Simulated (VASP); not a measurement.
# Fe3W: single point with PBEsol

Fe3W:

```xyz
4
Lattice="3.5642 0.0000 0.0000 0.0000 3.5642 0.0000 0.0000 0.0000 3.5642" Properties=species:S:1:pos:R:3 pbc="T T T"
Fe    0.0000    1.7821    1.7821
Fe    1.7821    0.0000    1.7821
Fe    1.7821    1.7821    0.0000
W     0.0000    0.0000    0.0000
```

| Item | Value |
| --- | --- |
| Program | VASP 6.6.1 |
| Task | single point |
| Functional | PBEsol |
| Potentials or basis | VASP PAW PBE potentials, release 64 (Fe, W_sv) |
| Cutoff | 520 eV |
| k mesh | 5 × 5 × 5 |
| Occupations | fermi-dirac, width 0.15 eV |
| Spin | collinear spin, ferromagnetic start |
| Starting moments | [4.5, 4.5, 4.5, 0.0] μB |
| Dipole correction | no |
| Further INCAR settings | ALGO = Normal; EDIFF = 1e-06; NBANDS = 31 |

```json
{"Pressure": "1.4 GPa", "Net moment": "1.11 μB per cell", "Site moments": "Fe +0.42; W -0.15 μB", "Valence electrons inside the program's atomic spheres": "Fe 7.58; W 12.20"}
```

Levels at points of the mesh, in eV from the Fermi level:
Spin up:
```tsv
k point	band 16	band 17	band 18	band 19	band 20	band 21	band 22	band 23	band 24	band 25
(0.00, 0.00, 0.00)	-0.13	0.60	1.02	1.02	1.02	2.57	2.57	3.30	3.30	3.30
```
Spin down:
```csv
k point,band 14,band 15,band 16,band 17,band 18,band 19,band 20,band 21,band 22,band 23
"(0.00, 0.00, 0.00)",-1.27,0.47,0.47,1.13,1.35,1.35,1.35,2.90,2.90,3.34
```

It took 30 s on 1 thread of Intel(R) Xeon(R) Platinum 8488C (Sapphire Rapids), on a shared host, peak memory 0.18 GiB.

Caveat: the PAW data sets were made with another functional, which shifts forces and pressure a little; spin-orbit coupling is left out, which moves the levels of the heavy elements; the moment fell far below its start of 4.5 μB, so a state of higher moment may lie lower in energy.
